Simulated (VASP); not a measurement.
# ZrNbN₂: response to an epitaxial strain

ZrNbN₂, R-3m (no. 166), 12 atoms in the cell. PBEsol, relaxations at fixed in-plane lattice; PAW potentials Nb_sv, Zr_sv, N (PBE set).

## Input

INCAR.step1:
```
PREC = Accurate
ENCUT = 550
EDIFF = 1E-7
ISMEAR = 1
SIGMA = 0.1
LREAL = False
LASPH = True
NELM = 100
ALGO = Normal
LWAVE = False
LCHARG = False
GGA = PS
IBRION = 2
NSW = 40
ISIF = 3
EDIFFG = -0.01
POTIM = 0.5
KPAR = 8
```

INCAR.step2, as INCAR.step1 but for:
```
+ LATTICE_CONSTRAINTS = .FALSE. .FALSE. .TRUE.
```

KPOINTS:
```
k-points
0
Gamma
  10 10 2
```

POSCAR.step1:
```
ZrNbN2
1.0
    3.2232021100      0.0000000000      0.0000000000
   -1.6116010600      2.7913749100      0.0000000000
    0.0000000000      0.0000000000     15.5181076600
Nb Zr N
3 3 6
Direct
    0.0000000000      0.0000000000      0.0000000000
    0.6666666700      0.3333333300      0.3333333300
    0.3333333300      0.6666666700      0.6666666700
    0.6666666700      0.3333333300      0.8333333300
    0.3333333300      0.6666666700      0.1666666700
    0.0000000000      0.0000000000      0.5000000000
    0.3333333300      0.6666666700      0.9174496700
    0.0000000000      0.0000000000      0.7492170000
    0.0000000000      0.0000000000      0.2507830000
    0.6666666700      0.3333333300      0.0825503300
    0.6666666700      0.3333333300      0.5841163300
    0.3333333300      0.6666666700      0.4158836700
```

POSCAR.step2:
```
ZrNbN2
1.0
    3.1605677765      0.0000000001      0.0000000000
   -1.5802838931      2.7371319859      0.0000000000
    0.0000000000      0.0000000000     15.3963646923
Nb Zr N
3 3 6
Direct
    0.0000000000      0.0000000000      0.0000000000
    0.6666666700      0.3333333300      0.3333333300
    0.3333333300      0.6666666700      0.6666666700
    0.6666666700      0.3333333300      0.8333333300
    0.3333333300      0.6666666700      0.1666666700
    0.0000000000      0.0000000000      0.5000000000
    0.3333333300      0.6666666700      0.9185958972
    0.0000000000      0.0000000000      0.7480707728
    0.0000000000      0.0000000000      0.2519292272
    0.6666666700      0.3333333300      0.0814041028
    0.6666666700      0.3333333300      0.5852625572
    0.3333333300      0.6666666700      0.4147374428
```

POSCAR.step3:
```
ZrNbN2
1.0
    3.0973564210      0.0000000001      0.0000000000
   -1.5486782152      2.6823893462      0.0000000000
    0.0000000000      0.0000000000     15.3963646923
Nb Zr N
3 3 6
Direct
    0.0000000000      0.0000000000      0.0000000000
    0.6666666700      0.3333333300      0.3333333300
    0.3333333300      0.6666666700      0.6666666700
    0.6666666700      0.3333333300      0.8333333300
    0.3333333300      0.6666666700      0.1666666700
    0.0000000000      0.0000000000      0.5000000000
    0.3333333300      0.6666666700      0.9185958972
    0.0000000000      0.0000000000      0.7480707728
    0.0000000000      0.0000000000      0.2519292272
    0.6666666700      0.3333333300      0.0814041028
    0.6666666700      0.3333333300      0.5852625572
    0.3333333300      0.6666666700      0.4147374428
```

POSCAR.step4:
```
ZrNbN2
1.0
    3.1289620987      0.0000000001      0.0000000000
   -1.5644810541      2.7097606660      0.0000000000
    0.0000000000      0.0000000000     15.3963646923
Nb Zr N
3 3 6
Direct
    0.0000000000      0.0000000000      0.0000000000
    0.6666666700      0.3333333300      0.3333333300
    0.3333333300      0.6666666700      0.6666666700
    0.6666666700      0.3333333300      0.8333333300
    0.3333333300      0.6666666700      0.1666666700
    0.0000000000      0.0000000000      0.5000000000
    0.3333333300      0.6666666700      0.9185958972
    0.0000000000      0.0000000000      0.7480707728
    0.0000000000      0.0000000000      0.2519292272
    0.6666666700      0.3333333300      0.0814041028
    0.6666666700      0.3333333300      0.5852625572
    0.3333333300      0.6666666700      0.4147374428
```

POSCAR.step5:
```
ZrNbN2
1.0
    3.1921734543      0.0000000001      0.0000000000
   -1.5960867320      2.7645033058      0.0000000000
    0.0000000000      0.0000000000     15.3963646923
Nb Zr N
3 3 6
Direct
    0.0000000000      0.0000000000      0.0000000000
    0.6666666700      0.3333333300      0.3333333300
    0.3333333300      0.6666666700      0.6666666700
    0.6666666700      0.3333333300      0.8333333300
    0.3333333300      0.6666666700      0.1666666700
    0.0000000000      0.0000000000      0.5000000000
    0.3333333300      0.6666666700      0.9185958972
    0.0000000000      0.0000000000      0.7480707728
    0.0000000000      0.0000000000      0.2519292272
    0.6666666700      0.3333333300      0.0814041028
    0.6666666700      0.3333333300      0.5852625572
    0.3333333300      0.6666666700      0.4147374428
```

POSCAR.step6:
```
ZrNbN2
1.0
    3.2237791320      0.0000000001      0.0000000000
   -1.6118895709      2.7918746256      0.0000000000
    0.0000000000      0.0000000000     15.3963646923
Nb Zr N
3 3 6
Direct
    0.0000000000      0.0000000000      0.0000000000
    0.6666666700      0.3333333300      0.3333333300
    0.3333333300      0.6666666700      0.6666666700
    0.6666666700      0.3333333300      0.8333333300
    0.3333333300      0.6666666700      0.1666666700
    0.0000000000      0.0000000000      0.5000000000
    0.3333333300      0.6666666700      0.9185958972
    0.0000000000      0.0000000000      0.7480707728
    0.0000000000      0.0000000000      0.2519292272
    0.6666666700      0.3333333300      0.0814041028
    0.6666666700      0.3333333300      0.5852625572
    0.3333333300      0.6666666700      0.4147374428
```

Commands (each step's output is kept before the next begins):
```
cat potpaw_PBE.64/Nb_sv/POTCAR potpaw_PBE.64/Zr_sv/POTCAR potpaw_PBE.64/N/POTCAR > POTCAR
cp INCAR.step1 INCAR
cp POSCAR.step1 POSCAR
mpirun -np 8 vasp_std > vasp.out
# POSCAR: the relaxed cell with a and b scaled by 1
cp INCAR.step2 INCAR
cp POSCAR.step2 POSCAR
mpirun -np 8 vasp_std > vasp.out
# POSCAR: the relaxed cell with a and b scaled by 0.98
cp POSCAR.step3 POSCAR
mpirun -np 8 vasp_std > vasp.out
# POSCAR: the relaxed cell with a and b scaled by 0.99
cp POSCAR.step4 POSCAR
mpirun -np 8 vasp_std > vasp.out
# POSCAR: the relaxed cell with a and b scaled by 1.01
cp POSCAR.step5 POSCAR
mpirun -np 8 vasp_std > vasp.out
# POSCAR: the relaxed cell with a and b scaled by 1.02
cp POSCAR.step6 POSCAR
mpirun -np 8 vasp_std > vasp.out
```

## Result

- d ln c / d ln a, c relaxed at each in-plane lattice: -0.99
- Biaxial modulus (GPa): 454

Cells held at set in-plane strains, c relaxed:

| In-plane strain (%) | c (Å) | In-plane stress (GPa, compression positive) | Energy (meV/atom) |
|---|---|---|---|
| -2.0 | 15.6908 | 10.23 | 15.1 |
| -1.0 | 15.5267 | 5.44 | 4.0 |
| 0.0 | 15.3964 | 0.06 | 0.0 |
| 1.0 | 15.2332 | -3.99 | 2.7 |
| 2.0 | 15.0738 | -7.76 | 10.5 |

Limits: a metal's c can move with the k mesh, which wasn't varied here.

VASP 6.6.1 took 1383 s on 8 cores (Intel Xeon Platinum 8259CL @ 2.50GHz (Skylake/Cascade Lake)), a shared host.
